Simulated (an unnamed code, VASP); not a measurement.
## Cross-check of BaCo2As2 between VASP and the unnamed code

One calculation is typed for both programs; each brings its own data sets and cutoff. How far apart do they land? The cell comes out of the VASP series on this material, whose earlier steps may have relaxed, scaled or displaced it; both programs get it as it stands.

Method: plane waves, with VASP 6.6.1 beside it; relaxation of cell and atoms at PBE, in the unnamed code.

**1. The structure**

The structure is tetragonal, space group I4/mmm (No. 139). The conventional cell has a = 3.992 Å, b = 3.992 Å, c = 12.563 Å, α = 90.00°, β = 90.00°, γ = 90.00°. Nearest to Ba lie 8 As at 3.42 Å and 8 Co at 3.72 Å. Nearest to As lie 4 Co at 2.33 Å and 4 Ba at 3.42 Å. Co has 4 As at 2.33 Å and 4 Co at 2.82 Å and 4 Ba at 3.72 Å nearest. Farther neighbours are not listed.

Coordinates:

```cif
data_structure
_symmetry_space_group_name_H-M 'P 1'
_symmetry_Int_Tables_number 1
_cell_length_a 6.8866
_cell_length_b 6.8866
_cell_length_c 6.8866
_cell_angle_alpha 146.303
_cell_angle_beta 146.303
_cell_angle_gamma 48.396
_cell_volume 100.10
loop_
_atom_site_label
_atom_site_type_symbol
_atom_site_fract_x
_atom_site_fract_y
_atom_site_fract_z
_atom_site_occupancy
Ba1 Ba 0.00000 0.00000 0.00000 1
As2 As 0.34587 0.34587 0.00000 1
As3 As 0.65413 0.65413 0.00000 1
Co4 Co 0.25000 0.75000 0.50000 1
Co5 Co 0.75000 0.25000 0.50000 1
```

**2. VASP: relaxation of cell and atoms, PBE**

The relaxed volume is the usual yardstick between codes: its relative difference is about their pressure difference at one cell divided by the bulk modulus.

Lines of VASP's logs that name or quote its potential files are left out.

Contents of INCAR:

```
SYSTEM = BaCo2As2
PREC = Accurate
ENCUT = 450
EDIFF = 1E-06
NELM = 100
ISMEAR = 1
SIGMA = 0.15
LREAL = .FALSE.
ALGO = Normal
GGA = PE
NBANDS = 30
ISPIN = 2
MAGMOM = 0 0 0 2 2
LASPH = .TRUE.
LMAXMIX = 4
LORBIT = 11
LWAVE = .FALSE.
LCHARG = .FALSE.
KPAR = 8
IBRION = 2
NSW = 50
ISIF = 3
EDIFFG = -0.006
```

Contents of POSCAR:

```
BaCo2As2
1.0
   -1.9960006494      1.9960006494      6.2814690645
    1.9960006494     -1.9960006494      6.2814690645
    1.9960006494      1.9960006494     -6.2814690645
Ba As Co
1 2 2
Direct
    0.0000000000      0.0000000000      0.0000000000
    0.3458698977      0.3458698977      0.0000000000
    0.6541301023      0.6541301023      0.0000000000
    0.2500000000      0.7500000000      0.5000000000
    0.7500000000      0.2500000000      0.5000000000
```

Contents of KPOINTS:

```
Automatic mesh
0
Gamma
10 10 10
0 0 0
```

Potentials, in the order of the species: Ba_sv, As and Co (PBE family, release 64).

The run is started by

```bash
$ mpirun -np 8 vasp_std
```

Numbers of over 12 decimals in the logs are rounded to 6 here.

Log:

```text
[banner, memory and clock lines left out]
running    8 mpi-ranks, on    1 nodes
 distrk:  each k-point on    1 cores,    8 groups
 distr:  one band on    1 cores,    1 groups

 POSCAR found type information on POSCAR BaAsCo
 POSCAR found :  3 types and       5 ions
|                                                                             |
|           W    W    AA    RRRRR   N    N  II  N    N   GGGG   !!!           |
|           W    W   A  A   R    R  NN   N  II  NN   N  G    G  !!!           |
|           W    W  A    A  R    R  N N  N  II  N N  N  G       !!!           |
|           W WW W  AAAAAA  RRRRR   N  N N  II  N  N N  G  GGG   !            |
|           WW  WW  A    A  R   R   N   NN  II  N   NN  G    G                |
|           W    W  A    A  R    R  N    N  II  N    N   GGGG   !!!           |
|                                                                             |
|     For optimal performance we recommend to set                             |
|       NCORE = 2 up to number-of-cores-per-socket                            |
|     NCORE specifies how many cores store one orbital (NPAR=cpu/NCORE).      |
|     This setting can greatly improve the performance of VASP for DFT.       |
|     The default, NCORE=1 might be grossly inefficient on modern             |
|     multi-core architectures or massively parallel machines. Do your        |
|     Unfortunately you need to use the default for GW and RPA                |
|     calculations (for HF NCORE is supported but not extensively tested      |
|     yet).                                                                   |
|                                                                             |

 LDA part: xc-table for (Slater+PW92), standard interpolation
 POSCAR, INCAR and KPOINTS ok, starting setup
 FFT: planning ... GRIDC
 FFT: planning ... GRID_SOFT
 FFT: planning ... GRID
 WAVECAR not read
 entering main loop
       N       E                     dE             d eps       ncg     rms          rms(c)
DAV:   1     0.258908390114E+03    0.25891E+03   -0.14690E+04 12240   0.113E+03
DAV:   2    -0.896447182704E+01   -0.26787E+03   -0.25272E+03 12678   0.273E+02
DAV:   3    -0.304335695791E+02   -0.21469E+02   -0.20807E+02 15134   0.902E+01
DAV:   4    -0.311378632426E+02   -0.70429E+00   -0.69910E+00 16940   0.153E+01
DAV:   5    -0.311567665645E+02   -0.18903E-01   -0.18893E-01 16048   0.229E+00    0.190E+01
DAV:   6    -0.455036516243E+02   -0.14347E+02   -0.82722E+01 15126   0.115E+02    0.393E+01
DAV:   7    -0.285456707730E+02    0.16958E+02   -0.31052E+01 15338   0.807E+01    0.635E+00
DAV:   8    -0.283675599217E+02    0.17811E+00   -0.43987E+00 18784   0.165E+01    0.310E+00
DAV:   9    -0.283642659542E+02    0.32940E-02   -0.45187E-01 16886   0.541E+00    0.106E+00
DAV:  10    -0.283690382575E+02   -0.47723E-02   -0.52993E-02 14772   0.136E+00    0.444E-01
DAV:  11    -0.283688890536E+02    0.14920E-03   -0.38791E-03 17134   0.461E-01    0.312E-01
DAV:  12    -0.283691343890E+02   -0.24534E-03   -0.12065E-03 15370   0.230E-01    0.131E-01
DAV:  13    -0.283693284887E+02   -0.19410E-03   -0.34827E-04 16106   0.154E-01    0.488E-02
DAV:  14    -0.283693525957E+02   -0.24107E-04   -0.55864E-05 15618   0.479E-02    0.248E-02
DAV:  15    -0.283693582731E+02   -0.56774E-05   -0.11264E-05 15090   0.211E-02    0.123E-02
DAV:  16    -0.283693585240E+02   -0.25090E-06   -0.26917E-06 12972   0.124E-02
   1 F= -.28369359E+02 E0= -.28368977E+02  d E =-.283694E+02  mag=     1.0283
 curvature:   0.00 expect dE= 0.000E+00 dE for cont linesearch  0.000E+00
 trial: gam= 0.00000 g(F)=  0.239E-06 g(S)=  0.125E-04 ort = 0.000E+00 (trialstep = 0.100E+01)
 search vector abs. value=  0.127E-04
 bond charge predicted
       N       E                     dE             d eps       ncg     rms          rms(c)
DAV:   1    -0.283694993552E+02   -0.14108E-03   -0.18075E-03 13722   0.430E-01    0.104E-01
DAV:   2    -0.283699910158E+02   -0.49166E-03   -0.31265E-03 15552   0.715E-01    0.209E-01
DAV:   3    -0.283693606848E+02    0.63033E-03   -0.16281E-03 15060   0.534E-01    0.211E-02
DAV:   4    -0.283693567043E+02    0.39805E-05   -0.68556E-05 13750   0.370E-02    0.134E-02
DAV:   5    -0.283693549091E+02    0.17951E-05   -0.32527E-06 14522   0.210E-02    0.561E-03
DAV:   6    -0.283693544999E+02    0.40922E-06   -0.46546E-07  7212   0.539E-03
   2 F= -.28369354E+02 E0= -.28368970E+02  d E =0.402407E-05  mag=     1.0279
 trial-energy change:    0.000004  1 .order   -0.000003   -0.000013    0.000006
 step:   0.6769(harm=  0.6769)  dis= 0.00005  next Energy=   -28.369363 (dE=-0.431E-05)
 reached required accuracy - stopping structural energy minimisation
```

From OUTCAR (step 2):

```text
ion  position               nearest neighbor table
   1  0.000  0.000  0.000-   3 3.42   2 3.42   3 3.42   2 3.42   3 3.42   2 3.42   2 3.42   3 3.42
                             4 3.72   4 3.72   5 3.72   5 3.72   5 3.72   4 3.72   4 3.72   5 3.72
   2  0.346  0.346  0.000-   4 2.33   5 2.33   4 2.33   5 2.33   1 3.42   1 3.42   1 3.42   1 3.42

  LATTYP: Found a body centered tetragonal cell.
 ALAT       =     3.9920012988
 C/A-ratio  =     3.1470275655

 Subroutine GETGRP returns: Found 16 space group operations
 (whereof 16 operations were pure point group operations)

The static configuration has the point symmetry D_4h.

 Found    102 irreducible k-points:

   k-points           NKPTS =    102   k-points in BZ     NKDIM =    102   number of bands    NBANDS=     30

   dimension x,y,z NGX =    48 NGY =   48 NGZ =   48
   dimension x,y,z NGXF=    96 NGYF=   96 NGZF=   96

   ENCUT  =  450.0 eV  33.07 Ry    5.75 a.u.  11.91 11.91 11.91*2*pi/ulx,y,z

   NELECT =      38.0000    total number of electrons

 k-points in reciprocal lattice and weights: Automatic mesh
   0.00000000  0.00000000  0.00000000       0.001
   0.10000000 -0.00000000  0.00000000       0.008
   0.20000000 -0.00000000  0.00000000       0.008
   0.30000000 -0.00000000  0.00000000       0.008
   0.40000000 -0.00000000  0.00000000       0.008
   0.50000000  0.00000000  0.00000000       0.004
   0.10000000  0.10000000  0.00000000       0.008
   0.20000000  0.10000000  0.00000000       0.016
   0.30000000  0.10000000  0.00000000       0.016
[...]
-0.40000000 -0.40000000  0.40000000       0.002
   0.50000000  0.50000000  0.50000000       0.001

 average (electrostatic) potential at core
       1 -34.3765       2 -48.7691       3 -48.7691       4 -82.4966       5 -82.4966

 E-fermi :   5.9018

 spin component 1
 k-point     1 :       0.0000    0.0000    0.0000
  band No.  band energies     occupation
    ...
     15       4.5322      1.00000
     16       4.8687      1.00000
     17       5.1320      1.00000
     18       5.1320      1.00000
     19       5.1483      1.00000
     20       6.1300     -0.02667
     21       8.0520     -0.00000
     22       8.0520     -0.00000
     23       8.5206     -0.00000
     24       8.8092     -0.00000
    ...

 k-point     2 :       0.1000   -0.0000    0.0000
  band No.  band energies     occupation
    ...
     15       4.5652      1.00000
     16       4.8231      1.00000
     17       4.9215      1.00000
     18       5.0205      1.00000
     19       5.3940      1.00001
     20       6.1475     -0.02131
     21       7.6929     -0.00000
     22       7.8803     -0.00000
     23       8.2957     -0.00000
     24       9.3895      0.00000
    ...

 k-point     3 :       0.2000   -0.0000    0.0000
  band No.  band energies     occupation
    ...
     15       4.6303      1.00000
     16       4.6954      1.00000
     17       4.7027      1.00000
     18       4.8326      1.00000
     19       5.7180      1.03546
     20       5.9874      0.09340
     21       7.5140     -0.00000
     22       7.6550     -0.00000
     23       8.0222     -0.00000
     24       9.2514      0.00000
    ...

 k-point     4 :       0.3000   -0.0000    0.0000
  band No.  band energies     occupation
    ...
     15       4.4614      1.00000
     16       4.4906      1.00000
     17       4.5974      1.00000
     18       4.7798      1.00000
     19       5.8004      0.95124
     20       6.1023     -0.03380
     21       7.1856     -0.00000
     22       7.3802     -0.00000
     23       8.2915     -0.00000
     24       9.1658      0.00000
    ...

 k-point     5 :       0.4000   -0.0000    0.0000
  band No.  band energies     occupation
    ...
     14       4.1916      1.00000
     15       4.2190      1.00000
     16       4.2948      1.00000
     17       4.5329      1.00000
     18       4.6981      1.00000
     19       5.9403      0.29016
     20       6.3911     -0.00002
     21       6.9750     -0.00000
     22       7.1027     -0.00000
     23       8.1789     -0.00000
    ...

 k-point     6 :       0.5000    0.0000    0.0000
  band No.  band energies     occupation
    ...
     14       3.9243      1.00000
     15       4.1596      1.00000
     16       4.2113      1.00000
     17       4.5424      1.00000
     18       4.6081      1.00000
     19       6.2275     -0.00442
     20       6.4446     -0.00000
     21       6.6243     -0.00000
     22       7.2019     -0.00000
     23       8.0292     -0.00000
    ...

  Total       -0.0232037     -0.0232037     -0.0017513     -0.0000000      0.0000000      0.0000000
  in kB       -0.3711907     -0.3711907     -0.0280164     -0.0000000      0.0000000      0.0000000
  external PRESSURE =      -0.2567993 kB  Pullay stress =       0.0000000 kB

  energy-cutoff  :      450.00
  volume of cell :      100.15
      direct lattice vectors                 reciprocal lattice vectors
    -1.996214350  1.996214350  6.283430782     0.000000000  0.250474104  0.079574363
     1.996214350 -1.996214350  6.283430782     0.250474104  0.000000000  0.079574363
     1.996214350  1.996214350 -6.283430782     0.250474104  0.250474104  0.000000000

 POSITION                                       TOTAL-FORCE (eV/Angst)
 -----------------------------------------------------------------------------------
      1.99621      1.99621     -6.28343         0.000000      0.000000     -0.000000
      0.00000      0.00000      4.34658        -0.000000     -0.000000     -0.003674
      0.00000      0.00000      8.22029        -0.000000     -0.000000      0.003674
      1.99621     -0.00000      3.14172         0.000000      0.000000      0.000000
     -0.00000      1.99621      3.14172         0.000000      0.000000      0.000000
 -----------------------------------------------------------------------------------
    total drift:                                0.000000     -0.000000      0.000000

  FREE ENERGIE OF THE ION-ELECTRON SYSTEM (eV)
  ---------------------------------------------------
  free  energy   TOTEN  =       -28.3693544999 eV

  energy  without entropy=      -28.3681998918  energy(sigma->0) =      -28.36896963

 reached required accuracy - stopping structural energy minimisation

 total charge
# of ion       s       p       d       tot
------------------------------------------
    1        2.008   5.593   0.354   7.955
    2        1.210   1.561   0.075   2.846
    3        1.210   1.561   0.075   2.846
    4        0.412   0.458   7.443   8.312
    5        0.412   0.458   7.443   8.312
--------------------------------------------------
tot          5.250   9.630  15.391  30.271

 magnetization (x)
# of ion       s       p       d       tot
------------------------------------------
    1        0.002   0.000   0.012   0.014
    2        0.001  -0.002  -0.002  -0.003
    3        0.001  -0.002  -0.002  -0.003
    4        0.008  -0.001   0.497   0.504
    5        0.008  -0.001   0.497   0.504
--------------------------------------------------
tot          0.019  -0.006   1.002   1.016

[... 6 further parts left out ...]
```

CONTCAR:

```
BaCo2As2
   1.00000000000000
    -1.9962143498095426    1.9962143498095426    6.2834307821281081
     1.9962143498095426   -1.9962143498095426    6.2834307821281081
     1.9962143498095426    1.9962143498095426   -6.2834307821281081
  Ba              As              Co
     1     2     2
Direct
     0.0000000000000000    0.0000000000000000    1.0000000000000000
     0.3458759355776563    0.3458759355776563    0.0000000000000000
     0.6541240644223437    0.6541240644223437    0.0000000000000000
     0.2500000000000000    0.7500000000000000    0.5000000000000000
     0.7500000000000000    0.2500000000000000    0.5000000000000000
```

The magnetic state follows from one typed start and may not be the lowest. Harder data sets than Ba_sv exist (the GW ones), and pressures, volumes and forces can shift noticeably with them. The run keeps the 16 symmetry operations of its start, so it cannot find a distortion of lower symmetry.

(Part 1 of 2 ends here.)

[Lines on the potential files, build, host, timing and source positions are cut from VASP's logs without a mark.]

[Logs are printed without paths, hosts, clocks, repeated set-up lines and the standing remarks that a program may print on its own settings, such as how far it seeks lower states.]

[Hosts, paths, dates, database ids (printed as entryN), source tags and the programs' standing remarks are cut or masked in the printed files.]
